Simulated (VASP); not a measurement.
# HfSc (P-6m2) in VASP: further runs, part 2 of 2

VASP 6.6.1.

## (5) Single point, r2SCAN (biaxial strain in the a-b plane: +4.0 %)

File POSCAR:

```
HfSc
1.0
    3.3721524613      0.0000000000      0.0000000000
   -1.6860762307      2.9203696969      0.0000000000
    0.0000000000      0.0000000000      4.9727035615
Hf Sc
1 1
Direct
    0.6666666667      0.3333333333      0.5000000000
    0.3333333333      0.6666666667      0.0000000000
```

File INCAR.step1:

```
PREC     = Accurate       # precision mode
ENCUT    = 520            # plane-wave cutoff, eV
ISMEAR   = 0              # smearing method
SIGMA    = 0.1            # smearing width, eV
LREAL    = False          # projectors in reciprocal space
LASPH    = True           # aspherical terms in the spheres
NELM     = 100            # most SCF steps
NBANDS   = 18             # bands
GGA      = PE             # functional
ALGO     = Normal         # electronic algorithm
EDIFF    = 1E-4           # SCF threshold, eV
LWAVE    = True           # write WAVECAR
LCHARG   = False          # write CHGCAR
```

File INCAR.step2:

```
PREC     = Accurate       # precision mode
ENCUT    = 520            # plane-wave cutoff, eV
EDIFF    = 1E-7           # SCF threshold, eV
ISMEAR   = 0              # smearing method
SIGMA    = 0.1            # smearing width, eV
LREAL    = False          # projectors in reciprocal space
LASPH    = True           # aspherical terms in the spheres
NELM     = 100            # most SCF steps
ALGO     = Normal         # electronic algorithm
ISIF     = 2              # what is computed and relaxed
LWAVE    = False          # write WAVECAR
LCHARG   = False          # write CHGCAR
METAGGA  = R2SCAN         # meta-GGA
LMIXTAU  = True         
NBANDS   = 18             # bands
ISTART   = 1
```

File KPOINTS:

```
Automatic mesh
0
Gamma
  15 15 8
```

Command:

```console
$ cat potpaw_PBE.64/Hf_pv/POTCAR potpaw_PBE.64/Sc_sv/POTCAR > POTCAR
$ cp INCAR.step1 INCAR
$ mpirun -np 1 vasp_std > vasp.out
$ cp INCAR.step2 INCAR
$ mpirun -np 1 vasp_std > vasp.out
```

Wall time 15 min (1 thread of Oxide Virtual Turin-like, shared host); peak memory 0.25 GiB.

The run converged. Its results:

```
Free energy            : -56.3854 eV
Pressure               : -4.2 GPa
Band gap on the k mesh : zero (an odd number of electrons rules out a gap without spin polarisation)
```

Stress tensor (GPa, compression positive):
```
-6.45  0.00  0.00
 0.00 -6.45  0.00
 0.00  0.00  0.22
```

Levels at points of the mesh, in eV from the Fermi level:
| k point | band 9 | band 10 | band 11 | band 12 | band 13 | band 14 |
| --- | --- | --- | --- | --- | --- | --- |
| (0.00, 0.00, 0.00) | -2.36 | 0.99 | 1.60 | 1.60 | 2.37 | 2.37 |
| (0.00, 0.00, 0.50) | -3.71 | 0.78 | 1.30 | 1.30 | 1.35 | 1.54 |

Caveat: the cell differs from its parent crystal (biaxial strain in the a-b plane: +4.0 %); the stress differs along the axes, from -6 to 0 GPa; the PAW data sets were made with another functional, which shifts forces and pressure a little; spin-orbit coupling is left out, which moves the levels of the heavy elements.

## (6) Single point, r2SCAN (biaxial strain in the a-b plane: +4.0 %, then relaxed in part)

Changes to POSCAR since step 5:

```diff
@@ -4,3 +4,3 @@
    -1.6860762307      2.9203696969      0.0000000000
-    0.0000000000      0.0000000000      4.9727035615
+    0.0000000000      0.0000000000      4.9823495518
 Hf Sc
```

File INCAR.step1:

```
SYSTEM = HfSc
PREC = Accurate
ENCUT = 520
ISMEAR = 0
SIGMA = 0.1
LREAL = .False.
LASPH = .True.
NELM = 80
NBANDS = 18
GGA = PE
ALGO = Normal
EDIFF = 1E-4
LWAVE = .True.
LCHARG = .False.
```

File INCAR.step2:

```
SYSTEM = HfSc
PREC = Accurate
ENCUT = 520
EDIFF = 1E-6
ISMEAR = 0
SIGMA = 0.1
LREAL = .False.
LASPH = .True.
NELM = 80
ALGO = Normal
ISIF = 2
LWAVE = .False.
LCHARG = .False.
METAGGA = R2SCAN
LMIXTAU = .True.
NBANDS = 18
ISTART = 1
```

File KPOINTS:

```
regular mesh
0
Gamma
  15 15 8
  0 0 0
```

Potentials or basis: VASP PAW PBE potentials, release 64 (Hf_pv, Sc_sv).

Command:

```console
$ cat potpaw_PBE.64/Hf_pv/POTCAR potpaw_PBE.64/Sc_sv/POTCAR > POTCAR
$ cp INCAR.step1 INCAR
$ mpirun -np 1 vasp_std > vasp.out
$ cp INCAR.step2 INCAR
$ mpirun -np 1 vasp_std > vasp.out
```

OUTCAR:

```text
SYSTEM = HfSc
   PREC = Accurate
   ENCUT = 520
   EDIFF = 1E-6
   ISMEAR = 0
   LREAL = .False.
   LASPH = .True.
   NELM = 80
   ISIF = 2
   METAGGA = R2SCAN
   ISTART = 1

 ion  position               nearest neighbor table
   1  0.667  0.333  0.500-   2 3.16   2 3.16   2 3.16   2 3.16   2 3.16   2 3.16
   2  0.333  0.667  0.000-   1 3.16   1 3.16   1 3.16   1 3.16   1 3.16   1 3.16

  LATTYP: Found a hexagonal cell.
 ALAT       =     3.3721524613
 C/A-ratio  =     1.4774983068

  Lattice vectors:

 A1 = (   3.3721524613,   0.0000000000,   0.0000000000)
 A2 = (  -1.6860762307,   2.9203696969,   0.0000000000)
 A3 = (   0.0000000000,   0.0000000000,   4.9823495518)

Analysis of symmetry for initial positions (statically):
=====================================================================
 Subroutine PRICEL returns:
 Original cell was already a primitive cell.

 Routine SETGRP: Setting up the symmetry group for a
 hexagonal supercell.

 Subroutine GETGRP returns: Found 12 space group operations
 (whereof 12 operations were pure point group operations)
 out of a pool of 24 trial point group operations.

The static configuration has the point symmetry D_3h.

Analysis of symmetry for dynamics (positions and initial velocities):
=====================================================================
 Subroutine PRICEL returns:
 Original cell was already a primitive cell.

 Routine SETGRP: Setting up the symmetry group for a
 hexagonal supercell.

 Subroutine GETGRP returns: Found 12 space group operations
 (whereof 12 operations were pure point group operations)
 out of a pool of 24 trial point group operations.

The dynamic configuration has the point symmetry D_3h.

 Subroutine INISYM returns: Found 12 space group operations
 (whereof 12 operations are pure point group operations),
 and found     1 'primitive' translations

----------------------------------------------------------------------------------------

[... 111 lines left out ...]
     AMIX     =   0.40;   BMIX     =  1.00
     AMIX_MAG =   1.60;   BMIX_MAG =  1.00
  volume/ion in A,a.u.               =      24.53       165.56
  Fermi-wavevector in a.u.,A,eV,Ry     =   1.233734  2.331419 20.709421  1.522099
  Thomas-Fermi vector in A             =   2.368452
   LORBIT       =      0    0 simple, 1 ext, 2 COOP (PROOUT), +10 PAW based schemes
   METAGGA = R2SCAN    functional components
   LHFCALC =     F    Hartree Fock is set to
   AEXX    =    0.0000 exact exchange contribution
   IVDW    =     0    specifies the selected vdW correction
   LEPSILON=     F    determine dielectric tensor
   LRPA    =     F    only Hartree local field effects (RPA)
 non-spin polarized calculation
 Gauss-broadening in eV      SIGMA  =   0.10
  energy-cutoff  :      520.00
  volume of cell :       49.07
 maximum number of plane-waves:      1350
 NGX is ok and might be reduce to    28
   NGX = 13   NGY = 13   NGZ = 19

 number of electron      21.0000000 magnetization

 Free energy of the ion-electron system (eV)
  ---------------------------------------------------
  ext. energy  EPLUGINS =         0.00000000
  ---------------------------------------------------
  free energy    TOTEN  =       -56.38548505 eV

  energy without entropy =      -56.37452216  energy(sigma->0) =      -56.38000360

 E-fermi :   3.8216     XC(G=0): -11.1690

 val. band max:        3.8061455193   @ k =   0.2667   0.0000   0.1250
 cond. band min:       3.8287717607   @ k =   0.2667   0.2667   0.5000
 fundamental gap:      0.0226262414
 Fermi energy:         3.8215808689

 k-point     1 :       0.0000    0.0000    0.0000
  band No.  band energies     occupation
      1     -47.5394      2.00000
      2     -28.1343      2.00000
      3     -27.7970      2.00000
      4     -27.7970      2.00000
      5     -25.1882      2.00000
      6     -25.0737      2.00000
[... 481 lines left out ...]
      5     -25.2791      2.00000
      6     -25.1873      2.00000
[... 10 lines left out ...]
     17       9.0122      0.00000
     18       9.6096      0.00000

 [... further k-points ...]

------------------------ aborting loop because EDIFF is reached ----------------------------------------

  FORCE on cell =-STRESS in cart. coord.  units (eV):
  Direction    XX          YY          ZZ          XY          YZ          ZX
  --------------------------------------------------------------------------------------
  -------------------------------------------------------------------------------------
  Total       -2.0353316     -2.0353316     -0.0533695      0.0000000      0.0000000      0.0000000
  in kB      -66.4609486    -66.4609486     -1.7427090      0.0000000      0.0000000      0.0000000
  external PRESSURE =     -44.8882021 kB  Pullay stress =       0.0000000 kB

 VOLUME and BASIS-vectors are now :
 -----------------------------------------------------------------------------
  energy-cutoff  :      520.00
  volume of cell :       49.07
      direct lattice vectors                 reciprocal lattice vectors
     3.372152461  0.000000000  0.000000000     0.296546497  0.171211200  0.000000000
    -1.686076231  2.920369697  0.000000000     0.000000000  0.342422400  0.000000000
     0.000000000  0.000000000  4.982349552     0.000000000  0.000000000  0.200708519

 POSITION                                       TOTAL-FORCE (eV/Angst)
 -----------------------------------------------------------------------------------
      1.68608      0.97346      2.49117        -0.000000      0.000000      0.000000
     -0.00000      1.94691      0.00000         0.000000      0.000000      0.000000
 -----------------------------------------------------------------------------------
    total drift:                                0.000000     -0.000000     -0.000000

  FREE ENERGIE OF THE ION-ELECTRON SYSTEM (eV)
  ---------------------------------------------------
  free  energy   TOTEN  =       -56.3854850495 eV

  energy  without entropy=      -56.3745221563  energy(sigma->0) =      -56.38000360
```

Run time: 13 min. Hardware: 1 thread of Oxide Virtual Turin-like, shared host; peak memory 0.25 GiB.

What came out:

* Free energy: -56.3855 eV
* Pressure: -4.5 GPa
* Band gap on the k mesh: zero (an odd number of electrons rules out a gap without spin polarisation)

Caveat: the cell differs from its parent crystal (biaxial strain in the a-b plane: +4.0 %, then relaxed in part); the stress differs along the axes, from -7 to -0 GPa; the PAW data sets were made with another functional, which shifts forces and pressure a little; spin-orbit coupling is left out, which moves the levels of the heavy elements.

## (7) Summary

```tsv
cell	k mesh	cutoff (eV)	gap on the mesh (eV)	pressure (GPa)
a = 3.240, b = 3.240, c = 5.104 Å, angles 90.0, 90.0, 120.0°, 2 atoms	6 × 6 × 4	550	none	-0.2
a = 3.307, b = 3.307, c = 5.034 Å, angles 90.0, 90.0, 120.0°, 2 atoms	15 × 15 × 8	520	none	-2.3
a = 3.307, b = 3.307, c = 5.040 Å, angles 90.0, 90.0, 120.0°, 2 atoms	15 × 15 × 8	520	none	-2.3
a = 3.372, b = 3.372, c = 4.973 Å, angles 90.0, 90.0, 120.0°, 2 atoms	15 × 15 × 8	520	none	-4.2
a = 3.372, b = 3.372, c = 4.982 Å, angles 90.0, 90.0, 120.0°, 2 atoms	15 × 15 × 8	520	none	-4.5
```

Alike in all rows: task single point; level r2SCAN; potentials or basis VASP PAW PBE potentials, release 64 (Hf_pv, Sc_sv); no spin polarisation; smearing gaussian 0.1 eV.

Caveats: some runs use coarse meshes; the PAW data sets were made with another functional, which shifts forces and pressure a little; spin-orbit coupling is left out, which moves the levels of the heavy elements; the stress differs along the axes, from -6 to 0 GPa (at least some runs); the stress differs along the axes, from -7 to -0 GPa (at least some runs).

Total energies depend on the potentials used, so only differences within one code and one set of settings carry meaning.

The gap in the log of VASP goes by the Fermi energy; the results here count the filled bands.